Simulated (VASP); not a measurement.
# CdBr2 (R-3m) in VASP: a series of runs

Runs on CdBr2. Level: r2SCAN. Tasks: single point.

Program: VASP 6.6.1. These are calculated values, not measurements. Logs are shortened: lines on timing, memory, paths and dates and some standing lists are left out, and cuts for length are marked.

### 1 The cell of the first run

Symmetry: R-3m, No. 166, trigonal system. Conventional cell: a = 3.486 Å, b = 3.486 Å, c = 16.764 Å, α = 90.00°, β = 90.00°, γ = 120.00°. Within 3.5 Å of Cd (site symmetry -3m) lie 6 Br at 2.59 Å and 6 Cd at 3.49 Å. Br (site symmetry 3m) has 3 Cd at 2.59 Å and 9 Br at 3.08 to 3.49 Å within 3.5 Å.

### 2 Single point, r2SCAN

File POSCAR:

```
CdBr2
1.0
    1.7428879904      1.0062568504      5.5879966918
   -1.7428879904      1.0062568504      5.5879966918
    0.0000000000     -2.0125137009      5.5879966918
Cd Br
1 2
Direct
    0.0000000000      0.0000000000      0.0000000000
    0.2360847792      0.2360847792      0.2360847792
    0.7639152208      0.7639152208      0.7639152208
```

File INCAR.step1:

```
SYSTEM = CdBr2
PREC = Accurate ; ENCUT = 520
ISMEAR = 0 ; SIGMA = 0.02
LREAL = .False. ; LASPH = .True.
NELM = 60 ; NBANDS = 20
GGA = PE ; ALGO = Normal
EDIFF = 1E-4 ; LWAVE = .True.
LCHARG = .False.
```

File INCAR.step2:

```
SYSTEM = CdBr2
PREC = Accurate ; ENCUT = 520
EDIFF = 1E-6 ; ISMEAR = 0
SIGMA = 0.02 ; LREAL = .False.
LASPH = .True. ; NELM = 60
ALGO = Normal ; ISIF = 2
LWAVE = .False. ; LCHARG = .True.
METAGGA = R2SCAN ; LMIXTAU = .True.
LELF = .True. ; LVHAR = .True.
NBANDS = 20 ; ISTART = 1
```

File KPOINTS:

```
regular mesh
0
Gamma
  6 6 6
  0 0 0
```

Potentials or basis: VASP PAW PBE potentials, release 64 (Cd, Br).

Started as:

```
$ cat potpaw_PBE.64/Cd/POTCAR potpaw_PBE.64/Br/POTCAR > POTCAR
$ cp INCAR.step1 INCAR
$ mpirun -np 1 vasp_std > vasp.out
$ cp INCAR.step2 INCAR
$ mpirun -np 1 vasp_std > vasp.out
```

OUTCAR:

```text
SYSTEM = CdBr2
   PREC = Accurate
   ENCUT = 520
   EDIFF = 1E-6
   ISMEAR = 0
   LREAL = .False.
   LASPH = .True.
   NELM = 60
   ISIF = 2
   METAGGA = R2SCAN
   ISTART = 1

 ion  position               nearest neighbor table
   1  0.000  0.000  0.000-   3 2.59   3 2.59   2 2.59   2 2.59   3 2.59   2 2.59
   2  0.236  0.236  0.236-   1 2.59   1 2.59   1 2.59
   3  0.764  0.764  0.764-   1 2.59   1 2.59   1 2.59

  LATTYP: Found a trigonal (rhomboedric) cell.
 ALAT       =     5.9393533675
 COS(alpha) =     0.8277772099

  Lattice vectors:

 A1 = (   1.7428879904,   1.0062568504,   5.5879966918)
 A2 = (  -1.7428879904,   1.0062568504,   5.5879966918)
 A3 = (   0.0000000000,  -2.0125137009,   5.5879966918)

Analysis of symmetry for initial positions (statically):
=====================================================================
 Subroutine PRICEL returns:
 Original cell was already a primitive cell.

 Routine SETGRP: Setting up the symmetry group for a
 trigonal (rhombohedral) supercell.

 Subroutine GETGRP returns: Found 12 space group operations
 (whereof 12 operations were pure point group operations)
 out of a pool of 12 trial point group operations.

The static configuration has the point symmetry D_3d.

Analysis of symmetry for dynamics (positions and initial velocities):
=====================================================================
 Subroutine PRICEL returns:
 Original cell was already a primitive cell.

 Routine SETGRP: Setting up the symmetry group for a
 trigonal (rhombohedral) supercell.

 Subroutine GETGRP returns: Found 12 space group operations
 (whereof 12 operations were pure point group operations)
 out of a pool of 12 trial point group operations.

The dynamic configuration has the point symmetry D_3d.

 Subroutine INISYM returns: Found 12 space group operations
 (whereof 12 operations are pure point group operations),
 and found     1 'primitive' translations

----------------------------------------------------------------------------------------

                                     Primitive cell

  volume of cell :      58.8011

  direct lattice vectors                    reciprocal lattice vectors
     1.742887990  1.006256850  5.587996692     0.286880168  0.165630342  0.059651670
    -1.742887990  1.006256850  5.587996692    -0.286880168  0.165630342  0.059651670
     0.000000000 -2.012513701  5.587996692     0.000000000 -0.331260685  0.059651670

  length of vectors
     5.939353367  5.939353367  5.939353367     0.336588715  0.336588715  0.336588715

  position of ions in fractional coordinates (direct lattice)
     0.000000000  0.000000000  0.000000000
     0.236084779  0.236084779  0.236084779
     0.763915221  0.763915221  0.763915221

  ion indices of the primitive-cell ions
   primitive index   ion index
                 1           1
                 2           2
                 3           3

----------------------------------------------------------------------------------------

 KPOINTS: regular mesh

Automatic generation of k-mesh.
 Grid dimensions read from file:
 generate k-points for:    6    6    6

 Generating k-lattice:

  Cartesian coordinates                     Fractional coordinates (reciprocal lattice)
     0.047813361  0.027605057  0.009941945     0.166666667 -0.000000000 -0.000000000
    -0.047813361  0.027605057  0.009941945    -0.000000000  0.166666667 -0.000000000
     0.000000000 -0.055210114  0.009941945    -0.000000000 -0.000000000  0.166666667

  Length of vectors
     0.056098119  0.056098119  0.056098119

  Shift w.r.t. Gamma in fractional coordinates (k-lattice)
     0.000000000  0.000000000  0.000000000

 Subroutine IBZKPT returns following result:
 ===========================================

 Found     32 irreducible k-points:

 Following reciprocal coordinates:
            Coordinates               Weight
  0.000000  0.000000  0.000000      1.000000
  0.166667 -0.000000 -0.000000      6.000000
  0.333333 -0.000000 -0.000000      6.000000
  0.500000 -0.000000 -0.000000      3.000000
  0.166667  0.166667 -0.000000      6.000000
  0.333333  0.166667 -0.000000     12.000000
[... 16 lines left out ...]
  0.500000  0.500000  0.166667      6.000000
 -0.333333  0.500000  0.166667     12.000000
 [... further k-points ...]
   k-points           NKPTS =     32   k-points in BZ     NKDIM =     32   number of bands    NBANDS=     20
   number of dos      NEDOS =    301   number of ions     NIONS =      3
   total plane-waves  NPLWV = 110592
   dimension x,y,z NGX =    48 NGY =   48 NGZ =   48
   dimension x,y,z NGXF=    96 NGYF=   96 NGZF=   96
   ions per type =               1   2
   NGX,Y,Z   is equivalent  to a cutoff of  13.44, 13.44, 13.44 a.u.
   NGXF,Y,Z  is equivalent  to a cutoff of  26.87, 26.87, 26.87 a.u.
 SYSTEM =  CdBr2
   PREC   = accura    normal or accurate (medium, high low for compatibility)
   ISTART =      1    job   : 0-new  1-cont  2-samecut
   ICHARG =      0    charge: 1-file 2-atom 10-const
   ISPIN  =      1    spin polarized calculation?
   LNONCOLLINEAR =      F non collinear calculations
   LSORBIT =      F    spin-orbit coupling
   LASPH  =      T    aspherical Exc in radial PAW
   ENCUT  =  520.0 eV  38.22 Ry    6.18 a.u.  11.04 11.04 11.04*2*pi/ulx,y,z
   NELM   =     60;   NELMIN=  2; NELMDL=  0     # of ELM steps
   EDIFF  = 0.1E-05   stopping-criterion for ELM
   LREAL  =      F    real-space projection
[... 7 lines left out ...]
   TEBEG  =    0.0;   TEEND  =   0.0 temperature during run
   PSTRESS=    0.0 pullay stress
   NELECT =      26.0000    total number of electrons
   NUPDOWN=      -1.0000    fix difference up-down
   EMIN   =  10.00;   EMAX   =-10.00  energy-range for DOS
   EFERMI =   0.00;   METHOD = LEGACY
   ISMEAR =     0;   SIGMA  =   0.02  broadening in eV -4-tet -1-fermi 0-gaus
   EFERMI_NEDOS =   21; number of points for ismear=-14 and -15
   IALGO  =     38    algorithm
   IMIX   =      4    mixing-type and parameters
     AMIX     =   0.40;   BMIX     =  1.00
     AMIX_MAG =   1.60;   BMIX_MAG =  1.00
  volume/ion in A,a.u.               =      19.60       132.27
  Fermi-wavevector in a.u.,A,eV,Ry     =   1.247204  2.356873 21.164093  1.555517
  Thomas-Fermi vector in A             =   2.381346
   LORBIT       =      0    0 simple, 1 ext, 2 COOP (PROOUT), +10 PAW based schemes
   METAGGA = R2SCAN    functional components
   LHFCALC =     F    Hartree Fock is set to
   AEXX    =    0.0000 exact exchange contribution
   IVDW    =     0    specifies the selected vdW correction
   LEPSILON=     F    determine dielectric tensor
   LRPA    =     F    only Hartree local field effects (RPA)
 non-spin polarized calculation
 Gauss-broadening in eV      SIGMA  =   0.02
  energy-cutoff  :      520.00
  volume of cell :       58.80
 maximum number of plane-waves:      1604
 NGX is ok and might be reduce to    48
   NGX = 23   NGY = 23   NGZ = 23

 number of electron      26.0000001 magnetization

 Free energy of the ion-electron system (eV)
  ---------------------------------------------------
  ext. energy  EPLUGINS =         0.00000000
  ---------------------------------------------------
  free energy    TOTEN  =       -47.91498099 eV

  energy without entropy =      -47.91498099  energy(sigma->0) =      -47.91498099

 E-fermi :   3.9008     XC(G=0): -11.3373

 val. band max:        3.7451056007   @ k =  -0.1667   0.1667   0.0000
 cond. band min:       6.6462841269   @ k =   0.5000   0.5000  -0.0000
 fundamental gap:      2.9011785262
 Fermi energy:         3.9007582808

 k-point     1 :       0.0000    0.0000    0.0000
  band No.  band energies     occupation
      1     -13.1548      2.00000
      2     -11.4380      2.00000
      3      -4.9300      2.00000
      4      -4.7916      2.00000
      5      -4.7916      2.00000
      6      -4.2757      2.00000
[... 12 lines left out ...]
     19      14.9836      0.00000
     20      14.9836      0.00000

 k-point     2 :       0.1667   -0.0000   -0.0000
  band No.  band energies     occupation
      1     -12.8829      2.00000
      2     -11.4072      2.00000
      3      -4.8442      2.00000
      4      -4.7190      2.00000
      5      -4.6361      2.00000
      6      -4.3175      2.00000
[... 12 lines left out ...]
     19      14.7803      0.00000
     20      15.6139      0.00000

 k-point     3 :       0.3333   -0.0000   -0.0000
  band No.  band energies     occupation
      1     -12.2454      2.00000
      2     -11.3399      2.00000
      3      -4.8347      2.00000
      4      -4.6866      2.00000
      5      -4.5591      2.00000
      6      -4.1965      2.00000
[... 12 lines left out ...]
     19      14.9115      0.00000
     20      16.5002      0.00000

 k-point     4 :       0.5000   -0.0000   -0.0000
  band No.  band energies     occupation
      1     -11.8521      2.00000
      2     -11.3100      2.00000
      3      -4.8226      2.00000
      4      -4.7903      2.00000
      5      -4.7154      2.00000
      6      -4.0267      2.00000
[... 12 lines left out ...]
     19      14.4478      0.00000
     20      17.2273      0.00000

 k-point     5 :       0.1667    0.1667   -0.0000
  band No.  band energies     occupation
      1     -12.8558      2.00000
      2     -11.4515      2.00000
      3      -4.7425      2.00000
      4      -4.7169      2.00000
      5      -4.7135      2.00000
      6      -4.3184      2.00000
[... 12 lines left out ...]
     19      14.8945      0.00000
     20      15.4891      0.00000
[... 353 lines left out ...]
      6      -4.2494      2.00000
[... 12 lines left out ...]
     19      15.7162      0.00000
     20      16.7483      0.00000

 k-point    22 :      -0.1667    0.3333    0.1667
  band No.  band energies     occupation
      1     -11.7946      2.00000
      2     -11.3915      2.00000
      3      -4.7964      2.00000
      4      -4.6551      2.00000
      5      -4.4103      2.00000
      6      -4.1944      2.00000
[... 12 lines left out ...]
     19      15.9142      0.00000
     20      16.2105      0.00000

 k-point    23 :       0.5000    0.5000    0.1667
  band No.  band energies     occupation
      1     -12.0558      2.00000
      2     -11.5579      2.00000
      3      -4.8160      2.00000
      4      -4.6567      2.00000
      5      -4.5078      2.00000
      6      -4.3555      2.00000
[... 12 lines left out ...]
     19      16.0516      0.00000
     20      17.1497      0.00000

 k-point    24 :      -0.3333    0.5000    0.1667
  band No.  band energies     occupation
      1     -11.7573      2.00000
      2     -11.4121      2.00000
      3      -4.7506      2.00000
      4      -4.6537      2.00000
      5      -4.5093      2.00000
      6      -4.3029      2.00000
[... 12 lines left out ...]
     19      16.1013      0.00000
     20      17.5516      0.00000

 [... further k-points ...]

------------------------ aborting loop because EDIFF is reached ----------------------------------------

  FORCE on cell =-STRESS in cart. coord.  units (eV):
  Direction    XX          YY          ZZ          XY          YZ          ZX
  --------------------------------------------------------------------------------------
  -------------------------------------------------------------------------------------
  Total       11.2665800     11.2665800     11.2945324      0.0000000     -0.0000000      0.0000000
  in kB      306.9848691    306.9848691    307.7464992      0.0000000     -0.0000000      0.0000000
  external PRESSURE =     307.2387458 kB  Pullay stress =       0.0000000 kB

 VOLUME and BASIS-vectors are now :
 -----------------------------------------------------------------------------
  energy-cutoff  :      520.00
  volume of cell :       58.80
      direct lattice vectors                 reciprocal lattice vectors
     1.742887990  1.006256850  5.587996692     0.286880168  0.165630342  0.059651670
    -1.742887990  1.006256850  5.587996692    -0.286880168  0.165630342  0.059651670
     0.000000000 -2.012513701  5.587996692     0.000000000 -0.331260685  0.059651670

 POSITION                                       TOTAL-FORCE (eV/Angst)
 -----------------------------------------------------------------------------------
      0.00000      0.00000      0.00000         0.000000      0.000000     -0.000000
      0.00000     -0.00000      3.95772         0.000000      0.000000     -0.100208
      0.00000     -0.00000     12.80627         0.000000     -0.000000      0.100208
 -----------------------------------------------------------------------------------
    total drift:                                0.000000      0.000000     -0.000000

  FREE ENERGIE OF THE ION-ELECTRON SYSTEM (eV)
  ---------------------------------------------------
  free  energy   TOTEN  =       -47.9149809896 eV

  energy  without entropy=      -47.9149809896  energy(sigma->0) =      -47.91498099
```

It took 6.5 min on 1 thread of AMD EPYC 7R13 (Zen 3), shared host; peak memory 0.34 GiB.

What came out:

```yaml
Free_energy: -47.9150 eV
Pressure: 30.7 GPa
Largest_force: 0.100 eV/Å
Band_gap_on_the_k_mesh: 2.90 eV (least direct gap 3.14 eV)
```

Forces on the atoms (eV/Å):
```
Cd   0.000  0.000  0.000
Br   0.000  0.000 -0.100
Br   0.000  0.000  0.100
```

Stress tensor (GPa, compression positive):
```
30.70  0.00  0.00
 0.00 30.70  0.00
 0.00  0.00 30.77
```

Caveat: the cell stands under pressure; the PAW data sets were made with another functional, which shifts forces and pressure a little.

### 3 Single point, r2SCAN

This run uses another cell than the first one, of 22.21 Å³/atom.

File POSCAR:

```
CdBr2
1.0
    1.8401263380      1.0623974365      5.6812098524
   -1.8401263380      1.0623974365      5.6812098524
    0.0000000000     -2.1247948731      5.6812098524
Cd Br
1 2
Direct
    0.0000000000      0.0000000000      0.0000000000
    0.2395934394      0.2395934394      0.2395934394
    0.7604065606      0.7604065606      0.7604065606
```

Changes to INCAR.step1 since step 2:

```diff
@@ -4,3 +4,3 @@
 LREAL = .False. ; LASPH = .True.
-NELM = 60 ; NBANDS = 20
+NELM = 100 ; NBANDS = 20
 GGA = PE ; ALGO = Normal
```

File INCAR.step2:

```
SYSTEM = CdBr2
PREC = Accurate ; ENCUT = 520
EDIFF = 1E-7 ; ISMEAR = 0
SIGMA = 0.02 ; LREAL = .False.
LASPH = .True. ; NELM = 100
ALGO = Normal ; ISIF = 2
LWAVE = .False. ; LCHARG = .False.
METAGGA = R2SCAN ; LMIXTAU = .True.
NBANDS = 20 ; ISTART = 1
```

KPOINTS is that of step 2.

Potentials or basis: VASP PAW PBE potentials, release 64 (Cd, Br).

Started as:

```
$ cat potpaw_PBE.64/Cd/POTCAR potpaw_PBE.64/Br/POTCAR > POTCAR
$ cp INCAR.step1 INCAR
$ mpirun -np 1 vasp_std > vasp.out
$ cp INCAR.step2 INCAR
$ mpirun -np 1 vasp_std > vasp.out
```

OUTCAR:

```text
SYSTEM = CdBr2
   PREC = Accurate
   ENCUT = 520
   EDIFF = 1E-7
   ISMEAR = 0
   LREAL = .False.
   LASPH = .True.
   NELM = 100
   ISIF = 2
   METAGGA = R2SCAN
   ISTART = 1

 ion  position               nearest neighbor table
   1  0.000  0.000  0.000-   3 2.66   2 2.66   3 2.66   3 2.66   2 2.66   2 2.66
   2  0.240  0.240  0.240-   1 2.66   1 2.66   1 2.66
   3  0.760  0.760  0.760-   1 2.66   1 2.66   1 2.66

  LATTYP: Found a trigonal (rhomboedric) cell.
 ALAT       =     6.0655501515
[... 747 lines left out ...]

  FORCE on cell =-STRESS in cart. coord.  units (eV):
  Direction    XX          YY          ZZ          XY          YZ          ZX
  --------------------------------------------------------------------------------------
  -------------------------------------------------------------------------------------
  Total        6.4405760      6.4405760      6.4415467      0.0000000     -0.0000000      0.0000000
  in kB      154.8490526    154.8490526    154.8723922      0.0000000     -0.0000000      0.0000000
  external PRESSURE =     154.8568325 kB  Pullay stress =       0.0000000 kB

 VOLUME and BASIS-vectors are now :
 -----------------------------------------------------------------------------
  energy-cutoff  :      520.00
  volume of cell :       66.64
      direct lattice vectors                 reciprocal lattice vectors
     1.840126338  1.062397436  5.681209852     0.271720474  0.156877889  0.058672949
    -1.840126338  1.062397436  5.681209852    -0.271720474  0.156877889  0.058672949
     0.000000000 -2.124794873  5.681209852     0.000000000 -0.313755777  0.058672949

 POSITION                                       TOTAL-FORCE (eV/Angst)
 -----------------------------------------------------------------------------------
      0.00000      0.00000      0.00000         0.000000      0.000000      0.000000
      0.00000     -0.00000      4.08354         0.000000      0.000000     -0.069150
      0.00000     -0.00000     12.96009         0.000000     -0.000000      0.069150
 -----------------------------------------------------------------------------------
    total drift:                                0.000000      0.000000     -0.000000

  FREE ENERGIE OF THE ION-ELECTRON SYSTEM (eV)
  ---------------------------------------------------
  free  energy   TOTEN  =       -49.0001031933 eV

  energy  without entropy=      -49.0001031933  energy(sigma->0) =      -49.00010319
```

Run time: 7.2 min. Hardware: 1 thread of AMD EPYC 7R13 (Zen 3), shared host; peak memory 0.34 GiB.

What came out:

* Free energy: -49.0001 eV
* Pressure: 15.5 GPa
* Largest force: 0.069 eV/Å
* Band gap on the k mesh: 3.31 eV (least direct gap 3.45 eV)

Forces on the atoms (eV/Å):
```
Cd   0.000  0.000  0.000
Br   0.000  0.000 -0.069
Br   0.000  0.000  0.069
```

Levels at points of the mesh, in eV from the valence-band top:
| k point | band 9 | band 10 | band 11 | band 12 | band 13 | band 14 | band 15 | band 16 | band 17 | band 18 |
| --- | --- | --- | --- | --- | --- | --- | --- | --- | --- | --- |
| (0.00, 0.00, 0.00) | -0.73 | -0.73 | -0.63 | -0.63 | -0.47 | 3.68 | 5.73 | 8.63 | 8.63 | 11.14 |
| (0.50, 0.00, 0.00) | -4.26 | -2.75 | -1.91 | -1.77 | -1.22 | 4.94 | 6.46 | 8.18 | 9.22 | 10.08 |
| (0.50, 0.50, 0.00) | -4.76 | -2.49 | -2.03 | -0.25 | -0.14 | 3.31 | 5.61 | 7.39 | 8.49 | 9.25 |
| (0.50, 0.50, 0.50) | -3.15 | -1.22 | -1.22 | -0.15 | -0.15 | 5.75 | 6.19 | 9.03 | 9.38 | 9.38 |

Caveat: the cell stands under pressure; the PAW data sets were made with another functional, which shifts forces and pressure a little.

(Continued in part 2 of 2.)
